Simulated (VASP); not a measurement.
# Na5Bi2 (a cell with a defect) in VASP: notebook, part 2 of 2

VASP 6.6.1. The steps go on from the part before.

## Step 3: Single point, PBE

INCAR reads:

```
ALGO = Fast ; EDIFF = 1E-7
ENCUT = 520 ; GGA = PE
ISIF = 2 ; ISMEAR = 1
LASPH = True ; LCHARG = False
LREAL = False ; LWAVE = False
NBANDS = 42 ; NELM = 80
PREC = Accurate ; SIGMA = 0.15
```

KPOINTS reads:

```
k-points
0
Gamma
  3 3 2
```

POSCAR reads:

```
Na5Bi2
1.0
    5.4598920000      0.0000000000      0.0000000000
   -2.7299460000      4.7284090000      0.0000000000
    0.0000000000      0.0000000000      9.6760760000
Bi Na
2 5
Direct
    0.3321566793      0.6646554898      0.2545520519
    0.6654590892      0.3316119650      0.7607155008
   -0.0011761399     -0.0020112473      0.2466823328
   -0.0012091865     -0.0017103004      0.7215626458
    0.6654879953      0.3313913834      0.0849369104
    0.3321303814      0.6648999695      0.8249100152
    0.6654749453      0.3313619867      0.4357403766
```

Potentials or basis: VASP PAW PBE potentials, release 64 (Bi_d, Na_pv).

On the command line:

```sh
$ cat potpaw_PBE.64/Bi_d/POTCAR potpaw_PBE.64/Na_pv/POTCAR > POTCAR
$ mpirun -np 1 vasp_std > vasp.out
```

Run time: 62 s. Hardware: 1 thread of Intel Xeon 6975P-C (Granite Rapids), shared host; peak memory 0.38 GiB.

It converged, with:

* Free energy: -15.8955 eV
* Pressure: 0.0 GPa
* Largest force: 0.225 eV/Å
* Band gap on the k mesh: none (metal or under the smearing width)

Forces on the atoms (eV/Å):
```
Bi   0.000  0.000 -0.040
Bi   0.000  0.000 -0.009
Na   0.000  0.000 -0.014
Na   0.000  0.000 -0.142
Na   0.000  0.000 -0.039
Na   0.000  0.000  0.225
Na   0.000  0.000  0.018
```

Stress tensor (GPa, compression positive):
```
 0.18  0.00  0.00
 0.00  0.18  0.00
 0.00  0.00 -0.24
```

Levels at points of the mesh, in eV from the Fermi level:
```csv
k point,band 31,band 32,band 33,band 34,band 35,band 36
"(0.00, 0.00, 0.00)",0.09,0.09,0.12,0.25,1.72,3.99
"(0.00, 0.00, 0.50)",0.01,0.04,0.04,1.27,1.75,3.82
```

Caveat: the k mesh is coarse (spacing up to 0.44 Å⁻¹), so the values aren't converged; spin-orbit coupling is left out, which moves the levels of the heavy elements.

## Step 4: Single point, PBE

INCAR reads:

```
SYSTEM = Na5Bi2
  PREC = Accurate
  ENCUT = 520
  EDIFF = 1E-6
  ISMEAR = 1
  SIGMA = 0.15
  LREAL = .FALSE.
  LASPH = .TRUE.
  NELM = 100
  ALGO = Normal
  ISIF = 2
  LWAVE = .FALSE.
  LCHARG = .FALSE.
  GGA = PE
  NBANDS = 42
```

KPOINTS reads:

```
Automatic mesh
0
G
  3 3 2
  0 0 0
```

POSCAR reads:

```
Na5Bi2
1.0
    5.4598920000      0.0000000000      0.0000000000
   -2.7299460000      4.7284090000      0.0000000000
    0.0000000000      0.0000000000      9.6760760000
Bi Na
2 5
Direct
    0.3320536237      0.6645702603      0.2494765440
    0.6653539877      0.3315563438      0.7494825382
   -0.0012788989     -0.0020947849      0.2493350610
   -0.0013132721     -0.0017616919      0.7494521540
    0.6653843494      0.3313287831      0.0736470032
    0.3320241905      0.6648513274      0.7494927696
    0.6653795843      0.3312822558      0.4252975070
```

Potentials or basis: VASP PAW PBE potentials, release 64 (Bi_d, Na_pv).

On the command line:

```sh
$ cat potpaw_PBE.64/Bi_d/POTCAR potpaw_PBE.64/Na_pv/POTCAR > POTCAR
$ mpirun -np 1 vasp_std > vasp.out
```

OUTCAR:

```text
SYSTEM = Na5Bi2
   PREC = Accurate
   ENCUT = 520
   EDIFF = 1E-6
   ISMEAR = 1
   LREAL = .FALSE.
   LASPH = .TRUE.
   NELM = 100
   ISIF = 2
   GGA = PE

 ion  position               nearest neighbor table
   1  0.332  0.665  0.249-   3 3.15   3 3.15   3 3.15
   2  0.665  0.332  0.749-   5 3.14   7 3.14   6 3.15   4 3.15   4 3.15   6 3.15   4 3.15   6 3.15

   3  0.999  0.998  0.249-   1 3.15   1 3.15   1 3.15
   4  0.999  0.998  0.749-   2 3.15   2 3.15   2 3.15
   5  0.665  0.331  0.074-   2 3.14
   6  0.332  0.665  0.749-   2 3.15   2 3.15   2 3.15
[... 645 lines left out ...]
  -------------------------------------------------------------------------------------
  Total        1.0456608      1.0433574     -0.5917016     -0.0007520     -0.0000013     -0.0001011
  in kB        6.7066099      6.6918367     -3.7950279     -0.0048231     -0.0000084     -0.0006483
  external PRESSURE =       3.2011395 kB  Pullay stress =       0.0000000 kB

 VOLUME and BASIS-vectors are now :
 -----------------------------------------------------------------------------
  energy-cutoff  :      520.00
  volume of cell :      249.80
      direct lattice vectors                 reciprocal lattice vectors
     5.459892000  0.000000000  0.000000000     0.183153806  0.105743814  0.000000000
    -2.729946000  4.728409000  0.000000000     0.000000000  0.211487627  0.000000000
     0.000000000  0.000000000  9.676076000     0.000000000  0.000000000  0.103347679

 POSITION                                       TOTAL-FORCE (eV/Angst)
 -----------------------------------------------------------------------------------
     -0.00126      3.14236      2.41395         0.000001      0.000455      0.000325
      2.72763      1.56773      7.25205         0.000189      0.000238      0.000251
      2.72868      4.71850      2.41258        -0.000120     -0.000020     -0.000087
      2.72758      4.72008      7.25176         0.000199     -0.000518     -0.000536
      2.72842      1.56666      0.71261         0.000020     -0.000253     -0.043468
     -0.00219      3.14369      7.25215        -0.000275      0.000210     -0.000036
      2.72852      1.56644      4.11521        -0.000013     -0.000113      0.043551
 -----------------------------------------------------------------------------------
    total drift:                                0.000597      0.002955      0.000334

  FREE ENERGIE OF THE ION-ELECTRON SYSTEM (eV)
  ---------------------------------------------------
  free  energy   TOTEN  =       -15.7716843363 eV

  energy  without entropy=      -15.7508851022  energy(sigma->0) =      -15.76475126
```

Wall time 44 s (1 thread of Intel Xeon 6975P-C (Granite Rapids), shared host); peak memory 0.37 GiB.

Results:

```
Free energy            : -15.7717 eV
Pressure               : 0.3 GPa
Largest force          : 0.044 eV/Å
Band gap on the k mesh : none (metal or under the smearing width)
```

Forces on the atoms (eV/Å):
```
Bi   0.000  0.000  0.000
Bi   0.000  0.000  0.000
Na   0.000  0.000  0.000
Na   0.000 -0.001 -0.001
Na   0.000  0.000 -0.043
Na   0.000  0.000  0.000
Na   0.000  0.000  0.044
```

Stress tensor (GPa, compression positive):
```
 0.67  0.00  0.00
 0.00  0.67  0.00
 0.00  0.00 -0.38
```

Caveat: the k mesh is coarse (spacing up to 0.44 Å⁻¹), so the values aren't converged; spin-orbit coupling is left out, which moves the levels of the heavy elements.
